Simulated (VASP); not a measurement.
# H8C4N2O2 in VASP: single point with PBE+D3(BJ)

Aim: the single point of H8C4N2O2 with PBE+D3(BJ).

Everything below comes from runs of VASP 6.6.1. Logs are shortened: lines on timing, memory, paths and dates and some standing lists are left out, and cuts for length are marked.

## 1. The cell of the first run

The cell holds a molecule in a box, 16 atoms: a = 13.000 Å, b = 12.300 Å, c = 14.200 Å, α = 90.00°, β = 90.00°, γ = 90.00°.

## 2. Single point, PBE+D3(BJ)

Input file INCAR:

```
SYSTEM = H4C2NO
  ALGO = Normal
  EDIFF = 1E-6
  ENCUT = 520
  GGA = PE
  GGA_COMPAT = .FALSE.
  ISIF = 2
  ISMEAR = 0
  IVDW = 12
  LASPH = .TRUE.
  LCHARG = .FALSE.
  LREAL = .FALSE.
  LWAVE = .FALSE.
  NBANDS = 37
  NELM = 120
  NELMDL = -8
  PREC = Accurate
  SIGMA = 0.01
```

Input file KPOINTS:

```
k-points
0
G
  1 1 1
  0 0 0
```

Input file POSCAR:

```
H4C2NO
1.0
   13.0000000000      0.0000000000      0.0000000000
    0.0000000000     12.3000000000      0.0000000000
    0.0000000000      0.0000000000     14.2000000000
H C N O
8 4 2 2
Direct
    0.5041976406      0.6263322456      0.5235973782
    0.4561137776      0.5328649425      0.3900922640
    0.5717143046      0.5305243475      0.6683767348
    0.5913149835      0.4218004009      0.6037953958
    0.6521123676      0.5402830659      0.5734477144
    0.5771351688      0.3931206499      0.3316232652
    0.6296504966      0.3736677544      0.4459840908
    0.6478209993      0.4994604076      0.3866438527
    0.3918167899      0.5089890485      0.5729417289
    0.4979304233      0.5383044221      0.5337379533
    0.4944604122      0.4775403514      0.4404217767
    0.5930150043      0.4331709205      0.3991192695
    0.3517331028      0.4257676540      0.5278600486
    0.5823104304      0.5047083833      0.5981544046
    0.4238562107      0.3878983944      0.4582586251
    0.3478876324      0.5613547359      0.6395887898
```

Potentials or basis: VASP PAW PBE potentials, release 64 (H, C, N, O).

Command:

```sh
$ cat potpaw_PBE.64/H/POTCAR potpaw_PBE.64/C/POTCAR potpaw_PBE.64/N/POTCAR potpaw_PBE.64/O/POTCAR > POTCAR
$ mpirun -np 1 vasp_gam > vasp.out
```

OUTCAR:

```text
SYSTEM = H4C2NO
   EDIFF = 1E-6
   ENCUT = 520
   GGA = PE
   ISIF = 2
   ISMEAR = 0
   IVDW = 12
   LASPH = .TRUE.
   LREAL = .FALSE.
   NELM = 120
   NELMDL = -8
   PREC = Accurate
 IVDW          = 12

 ion  position               nearest neighbor table
   1  0.504  0.626  0.524-  10 1.10
   2  0.456  0.533  0.390-  11 1.11
   3  0.572  0.531  0.668-  14 1.06
   4  0.591  0.422  0.604-  14 1.03
   5  0.652  0.540  0.573-  14 1.07
   6  0.577  0.393  0.332-  12 1.10
   7  0.630  0.374  0.446-  12 1.10
   8  0.648  0.499  0.387-  12 1.10
   9  0.392  0.509  0.573-  16 1.28  13 1.31  10 1.53
  10  0.498  0.538  0.534-   1 1.10  14 1.49  11 1.52   9 1.53
  11  0.494  0.478  0.440-   2 1.11  15 1.46  12 1.51  10 1.52
  12  0.593  0.433  0.399-   8 1.10   6 1.10   7 1.10  11 1.51
  13  0.352  0.426  0.528-   9 1.31  15 1.44
  14  0.582  0.505  0.598-   4 1.03   3 1.06   5 1.07  10 1.49
  15  0.424  0.388  0.458-  13 1.44  11 1.46
  16  0.348  0.561  0.640-   9 1.28

  LATTYP: Found a simple orthorhombic cell.
 ALAT       =    12.3000000000
 B/A-ratio  =     1.0569105691
 C/A-ratio  =     1.1544715447

  Lattice vectors:

 A1 = (   0.0000000000, -12.3000000000,   0.0000000000)
 A2 = (  13.0000000000,   0.0000000000,   0.0000000000)
 A3 = (   0.0000000000,   0.0000000000,  14.2000000000)

Analysis of symmetry for initial positions (statically):
=====================================================================
 Subroutine PRICEL returns:
 Original cell was already a primitive cell.

 Routine SETGRP: Setting up the symmetry group for a
 simple orthorhombic supercell.

 Subroutine GETGRP returns: Found  1 space group operations
 (whereof  1 operations were pure point group operations)
 out of a pool of  8 trial point group operations.

The static configuration has the point symmetry C_1 .

Analysis of symmetry for dynamics (positions and initial velocities):
=====================================================================
 Subroutine PRICEL returns:
 Original cell was already a primitive cell.

 Routine SETGRP: Setting up the symmetry group for a
 simple orthorhombic supercell.

 Subroutine GETGRP returns: Found  1 space group operations
 (whereof  1 operations were pure point group operations)
 out of a pool of  8 trial point group operations.

The dynamic configuration has the point symmetry C_1 .

 Subroutine INISYM returns: Found  1 space group operations
 (whereof  1 operations are pure point group operations),
 and found     1 'primitive' translations

----------------------------------------------------------------------------------------

                                     Primitive cell

  volume of cell :    2270.5800

  direct lattice vectors                    reciprocal lattice vectors
    13.000000000  0.000000000  0.000000000     0.076923077  0.000000000  0.000000000
     0.000000000 12.300000000  0.000000000     0.000000000  0.081300813  0.000000000
     0.000000000  0.000000000 14.200000000     0.000000000  0.000000000  0.070422535

  length of vectors
    13.000000000 12.300000000 14.200000000     0.076923077  0.081300813  0.070422535

  position of ions in fractional coordinates (direct lattice)
     0.504197641  0.626332246  0.523597378
     0.456113778  0.532864942  0.390092264
     0.571714305  0.530524347  0.668376735
     0.591314983  0.421800401  0.603795396
     0.652112368  0.540283066  0.573447714
     0.577135169  0.393120650  0.331623265
     0.629650497  0.373667754  0.445984091
     0.647820999  0.499460408  0.386643853
     0.391816790  0.508989048  0.572941729
     0.497930423  0.538304422  0.533737953
     0.494460412  0.477540351  0.440421777
     0.593015004  0.433170920  0.399119269
     0.351733103  0.425767654  0.527860049
     0.582310430  0.504708383  0.598154405
     0.423856211  0.387898394  0.458258625
     0.347887632  0.561354736  0.639588790

  ion indices of the primitive-cell ions
   primitive index   ion index
                 1           1
                 2           2
                 3           3
                 4           4
                 5           5
                 6           6
                 7           7
                 8           8
                 9           9
                10          10
                11          11
                12          12
                13          13
                14          14
                15          15
                16          16

----------------------------------------------------------------------------------------

 KPOINTS: k-points

Automatic generation of k-mesh.
 Grid dimensions read from file:
 generate k-points for:    1    1    1

 Generating k-lattice:

  Cartesian coordinates                     Fractional coordinates (reciprocal lattice)
     0.076923077  0.000000000  0.000000000     1.000000000  0.000000000  0.000000000
     0.000000000  0.081300813  0.000000000     0.000000000  1.000000000  0.000000000
     0.000000000  0.000000000  0.070422535     0.000000000  0.000000000  1.000000000

  Length of vectors
     0.076923077  0.081300813  0.070422535

  Shift w.r.t. Gamma in fractional coordinates (k-lattice)
     0.000000000  0.000000000  0.000000000

 Subroutine IBZKPT returns following result:
 ===========================================

 Found      1 irreducible k-points:

 Following reciprocal coordinates:
            Coordinates               Weight
  0.000000  0.000000  0.000000      1.000000
   k-points           NKPTS =      1   k-points in BZ     NKDIM =      1   number of bands    NBANDS=     37
   number of dos      NEDOS =    301   number of ions     NIONS =     16
   total plane-waves  NPLWV = ******
   dimension x,y,z NGX =    98 NGY =   96 NGZ =  108
   dimension x,y,z NGXF=   196 NGYF=  192 NGZF=  216
   ions per type =               8   4   2   2
   NGX,Y,Z   is equivalent  to a cutoff of  12.53, 12.98, 12.64 a.u.
   NGXF,Y,Z  is equivalent  to a cutoff of  25.06, 25.95, 25.29 a.u.
 SYSTEM =  H4C2NO
   PREC   = accura    normal or accurate (medium, high low for compatibility)
   ISTART =      0    job   : 0-new  1-cont  2-samecut
   ICHARG =      2    charge: 1-file 2-atom 10-const
   ISPIN  =      1    spin polarized calculation?
   LNONCOLLINEAR =      F non collinear calculations
   LSORBIT =      F    spin-orbit coupling
   LASPH  =      T    aspherical Exc in radial PAW
   ENCUT  =  520.0 eV  38.22 Ry    6.18 a.u.  24.17 22.87 26.40*2*pi/ulx,y,z
   NELM   =    120;   NELMIN=  2; NELMDL= -8     # of ELM steps
   EDIFF  = 0.1E-05   stopping-criterion for ELM
   LREAL  =      F    real-space projection
   EDIFFG = 0.1E-04   stopping-criterion for IOM
   NSW    =      0    number of steps for IOM
   IBRION =     -1    ionic relax: 0-MD 1-quasi-New 2-CG
   NFREE  =      0    steps in history (QN), initial steepest desc. (CG)
   ISIF   =      2    stress and relaxation
   ISYM   =      2    0-nonsym 1-usesym 2-fastsym
   POTIM  = 0.5000    time-step for ionic-motion
   TEBEG  =    0.0;   TEEND  =   0.0 temperature during run
   PSTRESS=    0.0 pullay stress
   NELECT =      46.0000    total number of electrons
   NUPDOWN=      -1.0000    fix difference up-down
   EMIN   =  10.00;   EMAX   =-10.00  energy-range for DOS
   EFERMI =   0.00;   METHOD = LEGACY
   ISMEAR =     0;   SIGMA  =   0.01  broadening in eV -4-tet -1-fermi 0-gaus
   EFERMI_NEDOS =   21; number of points for ismear=-14 and -15
   IALGO  =     38    algorithm
   IMIX   =      4    mixing-type and parameters
     AMIX     =   0.40;   BMIX     =  1.00
     AMIX_MAG =   1.60;   BMIX_MAG =  1.00
  volume/ion in A,a.u.               =     141.91       957.66
  Fermi-wavevector in a.u.,A,eV,Ry     =   0.446288  0.843362  2.709912  0.199173
  Thomas-Fermi vector in A             =   1.424497
   LORBIT       =      0    0 simple, 1 ext, 2 COOP (PROOUT), +10 PAW based schemes
   GGA     = PE    functional components
   LHFCALC =     F    Hartree Fock is set to
   AEXX    =    0.0000 exact exchange contribution
   IVDW    =    12    specifies the selected vdW correction
   LEPSILON=     F    determine dielectric tensor
   LRPA    =     F    only Hartree local field effects (RPA)
 non-spin polarized calculation
 Gauss-broadening in eV      SIGMA  =   0.01
  energy-cutoff  :      520.00
  volume of cell :     2270.58
 maximum number of plane-waves:     30585
 NGX is ok and might be reduce to    98
   NGX = 49   NGY = 45   NGZ = 53

 number of electron      45.9999994 magnetization

 Free energy of the ion-electron system (eV)
  ---------------------------------------------------
  ext. energy  EPLUGINS =         0.00000000
  ---------------------------------------------------
  free energy    TOTEN  =       -92.32196625 eV

  energy without entropy =      -92.32196625  energy(sigma->0) =      -92.32196625

 E-fermi :  -3.3031     XC(G=0):  -0.9136

 val. band max:       -3.3988998183   @ k =   0.0000   0.0000   0.0000
 cond. band min:      -2.1890320959   @ k =   0.0000   0.0000   0.0000
 fundamental gap:      1.2098677224
 Fermi energy:        -3.3030944963

 k-point     1 :       0.0000    0.0000    0.0000
  band No.  band energies     occupation
      1     -26.3467      2.00000
      2     -25.7460      2.00000
      3     -23.2829      2.00000
      4     -19.9062      2.00000
      5     -19.2177      2.00000
      6     -17.6830      2.00000
      7     -15.7503      2.00000
      8     -15.2992      2.00000
      9     -15.0545      2.00000
     10     -12.9842      2.00000
     11     -12.7264      2.00000
     12     -11.5509      2.00000
     13     -10.8677      2.00000
     14     -10.1087      2.00000
     15      -9.9309      2.00000
     16      -9.3905      2.00000
     17      -8.4332      2.00000
     18      -8.1157      2.00000
     19      -7.5730      2.00000
     20      -6.4429      2.00000
     21      -5.4661      2.00000
     22      -4.2521      2.00000
     23      -3.3989      2.00000
     24      -2.1890      0.00000
     25      -0.8484      0.00000
     26      -0.4746      0.00000
     27      -0.1868      0.00000
     28       0.1353      0.00000
     29       0.3528      0.00000
     30       0.5072      0.00000
     31       0.6899      0.00000
     32       0.8255      0.00000
     33       0.8805      0.00000
     34       0.9854      0.00000
     35       1.1096      0.00000
 [bands above 35 left out]

------------------------ aborting loop because EDIFF is reached ----------------------------------------

 Edisp (eV)   -0.40209

 E8    (eV) :    -0.1139

  FORCE on cell =-STRESS in cart. coord.  units (eV):
  Direction    XX          YY          ZZ          XY          YZ          ZX
  --------------------------------------------------------------------------------------
  -------------------------------------------------------------------------------------
  Total      -0.89786     0.38032    -0.32000    -0.57042     0.72202     0.02954
  in kB      -0.63355     0.26836    -0.22580    -0.40250     0.50948     0.02084
  external pressure =       -0.20 kB  Pullay stress =        0.00 kB

 VOLUME and BASIS-vectors are now :
 -----------------------------------------------------------------------------
  energy-cutoff  :      520.00
  volume of cell :     2270.58
      direct lattice vectors                 reciprocal lattice vectors
    13.000000000  0.000000000  0.000000000     0.076923077  0.000000000  0.000000000
     0.000000000 12.300000000  0.000000000     0.000000000  0.081300813  0.000000000
     0.000000000  0.000000000 14.200000000     0.000000000  0.000000000  0.070422535

 POSITION                                       TOTAL-FORCE (eV/Angst)
 -----------------------------------------------------------------------------------
      6.55457      7.70389      7.43508         0.156002      0.032606      0.199152
      5.92948      6.55424      5.53931         0.041209      0.097930      0.040839
      7.43229      6.52545      9.49095        -0.316251      0.086496     -0.831684
      7.68709      5.18814      8.57389        -0.106610     -0.037329     -0.390841
      8.47746      6.64548      8.14296        -0.954479     -0.841224      0.632145
      7.50276      4.83538      4.70905         0.047293     -0.037440      0.048540
      8.18546      4.59611      6.33297        -0.007150     -0.140343     -0.002858
      8.42167      6.14336      5.49034         0.121157      0.066965     -0.156481
      5.09362      6.26057      8.13577        -1.329405      0.572692      1.342959
      6.47310      6.62114      7.57908        -0.718896      0.411543     -1.027281
      6.42799      5.87375      6.25399        -0.190621     -0.550422      0.033831
      7.70920      5.32800      5.66749         0.076410      0.155430      0.005950
      4.57253      5.23694      7.49561        -0.362879     -0.537882     -0.163496
      7.57004      6.20791      8.49379         1.744054      0.685346      0.880955
      5.51013      4.77115      6.50727         0.748537      0.134794     -0.324450
      4.52254      6.90466      9.08216         1.051630     -0.099161     -0.287280
 -----------------------------------------------------------------------------------
    total drift:                                0.000574      0.000792      0.000928

  FREE ENERGIE OF THE ION-ELECTRON SYSTEM (eV)
  ---------------------------------------------------
  free  energy   TOTEN  =       -92.7240575341 eV

  energy  without entropy=      -92.7240575341  energy(sigma->0) =      -92.72405753
```

Run time: 7.5 min. Hardware: 1 thread of Intel Xeon 8481C, shared host; peak memory 1.6 GiB.

What came out:

```
Free energy                     : -92.7241 eV
Largest force                   : 2.071 eV/Å
Gap between the frontier levels : 1.21 eV
Dispersion energy per atom      : -0.025 eV
```

Forces in eV/Å, atoms in the order of the input:
```
H    0.156  0.033  0.199
H    0.041  0.098  0.041
H   -0.316  0.086 -0.832
H   -0.107 -0.037 -0.391
H   -0.954 -0.841  0.632
H    0.047 -0.037  0.049
H   -0.007 -0.140 -0.003
H    0.121  0.067 -0.156
C   -1.329  0.573  1.343
C   -0.719  0.412 -1.027
C   -0.191 -0.550  0.034
C    0.076  0.155  0.006
N   -0.363 -0.538 -0.163
N    1.744  0.685  0.881
O    0.749  0.135 -0.324
O    1.052 -0.099 -0.287
```
